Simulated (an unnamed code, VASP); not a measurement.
**Cross-check of Rb2Te between VASP and the unnamed code**

Wanted: the spread between two codes on one cell, functional and k mesh. The cell comes out of the VASP series on this material, whose earlier steps may have relaxed, scaled or displaced it; both programs get it as it stands.

Method: plane waves, with VASP 6.6.1 beside it; zone-centre phonons at LDA, in the unnamed code.

## 1. The structure

It takes space group Fm-3m (No. 225, cubic). Conventional cell: a = 8.562 Å, b = 8.562 Å, c = 8.562 Å, α = 90.00°, β = 90.00°, γ = 90.00°. Nearest to Rb lie 4 Te at 3.71 Å. Nearest to Te lie 8 Rb at 3.71 Å. Farther neighbours and most contacts between anions are not listed.

## 2. The unnamed code: zone-centre phonons, LDA

The unnamed code runs on its default PAW (the set named soft_2) files.

Second derivatives magnify differences that forces hide, and they need a tight electronic threshold.

The input, input.yaml:

```yaml
crystal:
  lattice:
    - [0.0, 4.281104, 4.281104]
    - [4.281104, 0.0, 4.281104]
    - [4.281104, 4.281104, 0.0]
  atoms:
    - { symbol: Rb, position: [0.25, 0.25, 0.25] }
    - { symbol: Rb, position: [0.75, 0.75, 0.75] }
    - { symbol: Te, position: [0.0, 0.0, 0.0] }
hamiltonian:
  xc: lda
  pseudopotentials: { kind: paw }
kpoints:
  mp_grid: { grid: [8, 8, 8] }
scf:
  occupations: { method: fixed }
phonons:
  method: dfpt
  qpoints: [[0, 0, 0]]
  dielectric: true
  rigid_motions: translations
```

Launch:

```console
dft run input.yaml --threads 4 --pin off --max-ram 9216MiB --backend cpu --events-out ev --progress --plain --runs-dir out
```

Numbers of over 12 decimals in the logs are rounded to 6 here.

Output:

```text
Engine: dft, aarch64-unknown-linux-gnu
Pseudopotentials: kind: paw
Pseudopotential: Rb, paw, valence charge 9, recommended cutoff 420 eV (normal), Rb.paw
Pseudopotential: Te, paw, valence charge 16, recommended cutoff 420 eV (normal), Te.paw
Functional definition: SPW92
  exchange = slater_x
  correlation = pw_c
Crystal: 3 atoms, lattice volume = 156.927 Å³
Basis set: ecut = 420 eV, 3119 PW (Γ), exchange–correlation on 90×90×90 points (8 copies of the dense FFT grid, shifted against one another)
Bands: 21, of which v1, the nominal top of the filled ones, is band 17 counted from 1 (16 counted from 0)
Symmetry: 48 space group operations
k-points: 95 of 512 (irreducible under 4 space group operations, time reversal used)
Non-local potential: Rb, projectors of the file, l = 0: 3, l = 1: 2, l = 2: 2
Non-local potential: Te, projectors of the file, l = 0: 2, l = 1: 2, l = 2: 2, l = 3: 2
PAW form: soft (Blöchl's): semilocal exchange-correlation on the pseudo side does not see the compensation charge
PAW frozen core: Rb, regenerated for the run's functional, and the local potential with it (the file was generated under x = pbe(κ = 0.804, μ = 0.219515), c = pbe(β = 0.066725))
PAW frozen core: Te, regenerated for the run's functional, and the local potential with it (the file was generated under x = pbe(κ = 0.804, μ = 0.219515), c = pbe(β = 0.066725))
PAW one-centre angular grid: Rb, 110 points (default); XC on 64 Gauss nodes
PAW one-centre angular grid: Te, 590 points (default); XC on 64 Gauss nodes
Initial density: superposition of atomic densities (neutral atoms: chi_scale 0, normalization atom), corrected by the library's trained network
Initial wavefunctions: pseudopotential atomic-orbital guess
Functional: x = slater, c = lda
SCF iter   1: F=—  HF=-13171.700910 eV  |F-HF|=—  |Δ(HF+E_count)|=         —  Δρ=3.67e-3  dr2=1.24e-2  ethr=1.77e-3  ⟨swp⟩=5.9  Hψ=8385  notcnv=0  defer=160
preconditioner: auto → Resta (q_TF=auto, 2.114 Å⁻¹)  ε∞=2.3  [insulator: Δε(μ)=1.619 eV  Ē_g=11.419 eV  n_scr=26 (ndim 8)  ℏωp=13.3 eV  f_vac=0.189  ε∞_Penn≈2.3]
SCF iter   2: F=—  HF=-13171.698864 eV  |F-HF|=—  |Δ(HF+E_count)|=   2.05e-3  Δρ=1.89e-3  dr2=3.12e-3  ethr=3.63e-5  ⟨swp⟩=2.9  Hψ=4434  notcnv=0  defer=177
SCF iter   3: F=—  HF=-13171.698587 eV  |F-HF|=—  |Δ(HF+E_count)|=   2.78e-4  Δρ=3.17e-4  dr2=2.95e-4  ethr=9.19e-6  ⟨swp⟩=2.0  Hψ=2156  notcnv=0  defer=183
SCF iter   4: F=—  HF=-13171.698565 eV  |F-HF|=—  |Δ(HF+E_count)|=   2.17e-5  Δρ=7.10e-5  dr2=1.35e-5  ethr=8.68e-7  ⟨swp⟩=2.1  Hψ=2391  notcnv=0  defer=163
SCF iter   5: F=—  HF=-13171.698570 eV  |F-HF|=—  |Δ(HF+E_count)|=   4.90e-6  Δρ=1.52e-5  dr2=8.33e-7  ethr=3.98e-8  ⟨swp⟩=2.9  Hψ=3134  notcnv=0  defer=55
SCF iter   6: F=—  HF=-13171.698623 eV  |F-HF|=—  |Δ(HF+E_count)|=   5.33e-5  Δρ=5.36e-6  dr2=5.26e-8  ethr=2.45e-9  ⟨swp⟩=2.9  Hψ=3145  notcnv=0  defer=10
SCF iter   7: F=—  HF=-13171.698623 eV  |F-HF|=—  |Δ(HF+E_count)|=   2.21e-8  Δρ=9.86e-7  dr2=2.59e-9  ethr=1.55e-10  ⟨swp⟩=2.7  Hψ=3591  notcnv=0  defer=10
SCF iter   8: F=-13171.698623 eV  HF=-13171.698623 eV  |F-HF|=1.82e-11  |Δ(HF+E_count)|=   4.60e-9  Δρ=3.03e-7  dr2=9.19e-11  ethr=1.00e-12  ⟨swp⟩=9.1  Hψ=15629  notcnv=0
SCF 1 converged in 8 iterations: F = -13171.698623 eV  dr2 = 9.19e-11
  greatest PAW one-centre occupation: 0.999 electrons in one spin orbital (limit 2), on the Te atom at site 2 (counted from 0), in its partial waves of l = 2
DFPT response loops at Γ: preconditioner auto → none (the input reference at scf.mixing.eps_inf says where Resta's filter doesn't serve); β = 0.50; Broyden in place of MSR1
── the response to a field inside a basis, on 8×8×8 k-points: an SCF that follows is theirs, and a resumed run solves both again ──
Bands: 18, of which v1, the nominal top of the filled ones, is band 17 counted from 1 (16 counted from 0)
k-points: 60 of 512 (irreducible under 12 space group operations)
Initial density: handed on by an earlier stage of this run
Initial wavefunctions: pseudopotential atomic-orbital guess (no wavefunctions were taken with the density)
Eigensolver: Dense (60 Hₖ)
SCF iter   1: F=—  HF=-13171.695411 eV  |F-HF|=—  |Δ(HF+E_count)|=         —  Δρ=5.88e-5  dr2=9.68e-7  ethr=1.00e-1
preconditioner: auto → Resta (q_TF=auto, 2.114 Å⁻¹)  ε∞=2.6  [insulator: Δε(μ)=1.734 eV  Ē_g=10.324 eV  n_scr=26 (ndim 8)  ℏωp=13.3 eV  f_vac=0.178  ε∞_Penn≈2.6]
SCF iter   2: F=—  HF=-13171.695410 eV  |F-HF|=—  |Δ(HF+E_count)|=   5.04e-7  Δρ=2.92e-5  dr2=3.10e-7  ethr=2.85e-9
SCF iter   3: F=-13171.695410 eV  HF=-13171.695410 eV  |F-HF|=6.85e-9  |Δ(HF+E_count)|=   1.53e-8  Δρ=4.87e-6  dr2=2.13e-8  ethr=9.11e-10
SCF 1 converged in 3 iterations: F = -13171.695410 eV  dr2 = 2.13e-8
DFPT response loops at Γ: mixed as the last ones told, above
SCF converged after 8 iterations
Free energy (F): -13171.698623 eV
Harris-Foulkes:  -13171.698623 eV  (|F-HF|=1.82e-11)
Internal energy: -13171.698623 eV  (E = F + TS)
E sigma→0 (E₀):  -13171.698623 eV
Fermi energy:    2.493176 eV
--- Per-component energies (eV) ---
  E_band       = -507.628524
  E_kinetic    = 567.189510
  E_local      = -3120.825948  (includes V_loc(G=0)·N_el)
  E_nonlocal   = 50.556553
  E_hartree    = 1418.162106
  E_xc         = -381.677294
  E_vxc        = -377.290112  (∫ρ·V_xc dr)
  E_paw        = -9557.929919  (= ΣΔE_a)
  E_vpaw       = -463.582319  (= ΣTr[D̂ρ^β])
  E_aug_tail   = -0.000225  (compensation charges beyond the density's cutoff)
  E_ewald      = -2148.394585
  E_core_change = 1.221180  (= ΣΔE_core)
  E_smearing   = -0.000000  (= −TS)
  E_closure    = -0.000000  (closes the sum)
  Σ components = -13171.698623   (vs F -13171.698623, Δ=0.00e0)
--- Band table (eV; the first three rows and the last of 95) ---
  k-point 0: bands = [... 13 lower, -6.1520, 2.2893, 2.2893, 2.2893, 4.1413, 6.7444, 6.7444, 8.6935]
  k-point 1: bands = [... 13 lower, -6.1201, 2.1717, 2.3073, 2.3073, 4.4500, 6.7652, 6.7652, 8.3008]
  k-point 2: bands = [... 13 lower, -6.0478, 1.9942, 2.3514, 2.3514, 5.1084, 6.8427, 6.8427, 7.6166]
  k-point 94: bands = [... 13 lower, -5.9116, 2.0721, 2.0721, 2.4831, 5.5035, 6.8752, 6.8752, 7.7540]
--- Phonons (Γ-DFPT): 2 representative perturbations + reference, on 95 of 512 k-points (Σ response iterations 6) ---
  k mesh reduced under 4 symmetry operations, with k and −k counted as one. Each operation leaves every solved perturbation unchanged. A smaller set is not considered because the run solves the response to a homogeneous field
  ASR residual: 1.325e-3 → 0.000e0 eV/Å²; symmetrization residual: 2.080e-5 eV/Å²
  ASR residual per site (eV/Å²): 5.11e-4 5.11e-4 1.32e-3
  Γ frequencies (cm⁻¹): 0.00 0.00 0.00 65.03 65.03 65.03 72.56 72.56 72.56
  ε∞ (high-frequency dielectric tensor):
        3.577439    -0.000000    -0.000000
       -0.000000     3.577439    -0.000000
       -0.000000    -0.000000     3.577439
  ε⁰ (static dielectric tensor: ions relaxed, cell fixed):
        6.706698     0.000000    -0.000000
        0.000000     6.706698     0.000000
       -0.000000     0.000000     6.706698
  ε⁰ − ε∞ (ionic part):
        3.129260     0.000000    -0.000000
        0.000000     3.129260     0.000000
       -0.000000     0.000000     3.129260
  softest optical mode at Γ: 65.03 cm⁻¹; the repairs (sum rule, projections) moved no ω² at Γ by more than (1.85 cm⁻¹)²
  Born effective charges Z* (e; rows j = field, columns β = displacement):
    site 0:
         0.97963    0.00000   -0.00000
        -0.00000    0.97963   -0.00000
        -0.00000    0.00000    0.97963
    site 1:
         0.97963    0.00000    0.00000
        -0.00000    0.97963   -0.00000
         0.00000   -0.00000    0.97963
    site 2:
        -1.95926   -0.00000   -0.00000
         0.00000   -1.95926    0.00000
        -0.00000   -0.00000   -1.95926
  Z* charge neutrality: 6.647e-4 e pre-enforcement
  solved inside a basis spanned on kpoints, on 8×8×8 k-points, its susceptibility summed on 12×12×12: ε∞ is read to err by 8.6e-3, Z* by 1.7e-2 e (field_mesh: kpoints solves on kpoints); Z* is corrected for what the basis lacks
  optical modes at Γ without the LO–TO term, one row a degenerate level:
      ω (cm⁻¹)  modes    IR ((D/Å)²/amu)
         65.03      3             0.0000
         72.56      3             3.6365
  optical modes at Γ + LO–TO along q̂ = [1.0000, 0.0000, 0.0000]:
      ω (cm⁻¹)  modes    IR ((D/Å)²/amu)
         65.03      3             0.0000
         72.56      2             2.4243
         99.35      1             1.2122
  optical modes at Γ + LO–TO along q̂ = [0.0000, 1.0000, 0.0000]:
      ω (cm⁻¹)  modes    IR ((D/Å)²/amu)
         65.03      3             0.0000
         72.56      2             2.4243
         99.35      1             1.2122
  optical modes at Γ + LO–TO along q̂ = [0.0000, 0.0000, 1.0000]:
      ω (cm⁻¹)  modes    IR ((D/Å)²/amu)
         65.03      3             0.0000
         72.56      2             2.4243
         99.35      1             1.2122
--- Phonons (arbitrary-q DFPT): 1 explicit q-point ---
  q = [0, 0, 0] (of the zone-centre solve; hermiticity 2.90e-5, symmetrization 2.09e-7): -0.00 -0.00 -0.00 65.03 65.03 65.03 72.56 72.56 72.56
  sum rule: each row above includes the acoustic sum rule's correction from the zone centre's row sums; it moved no ω² by more than (1.68 cm⁻¹)²
```

It took 66 s on 4 threads of Arm Neoverse V1, shared host; peak memory 1.5 GiB.

[end of part 1 of 3]

[Lines on the potential files, build, host, timing and source positions are cut from VASP's logs without a mark.]

[Logs are printed without paths, hosts, clocks, repeated set-up lines and the standing remarks that a program may print on its own settings, such as how far it seeks lower states.]

[Hosts, paths, dates, database ids (printed as entryN), source tags and the programs' standing remarks are cut or masked in the printed files.]
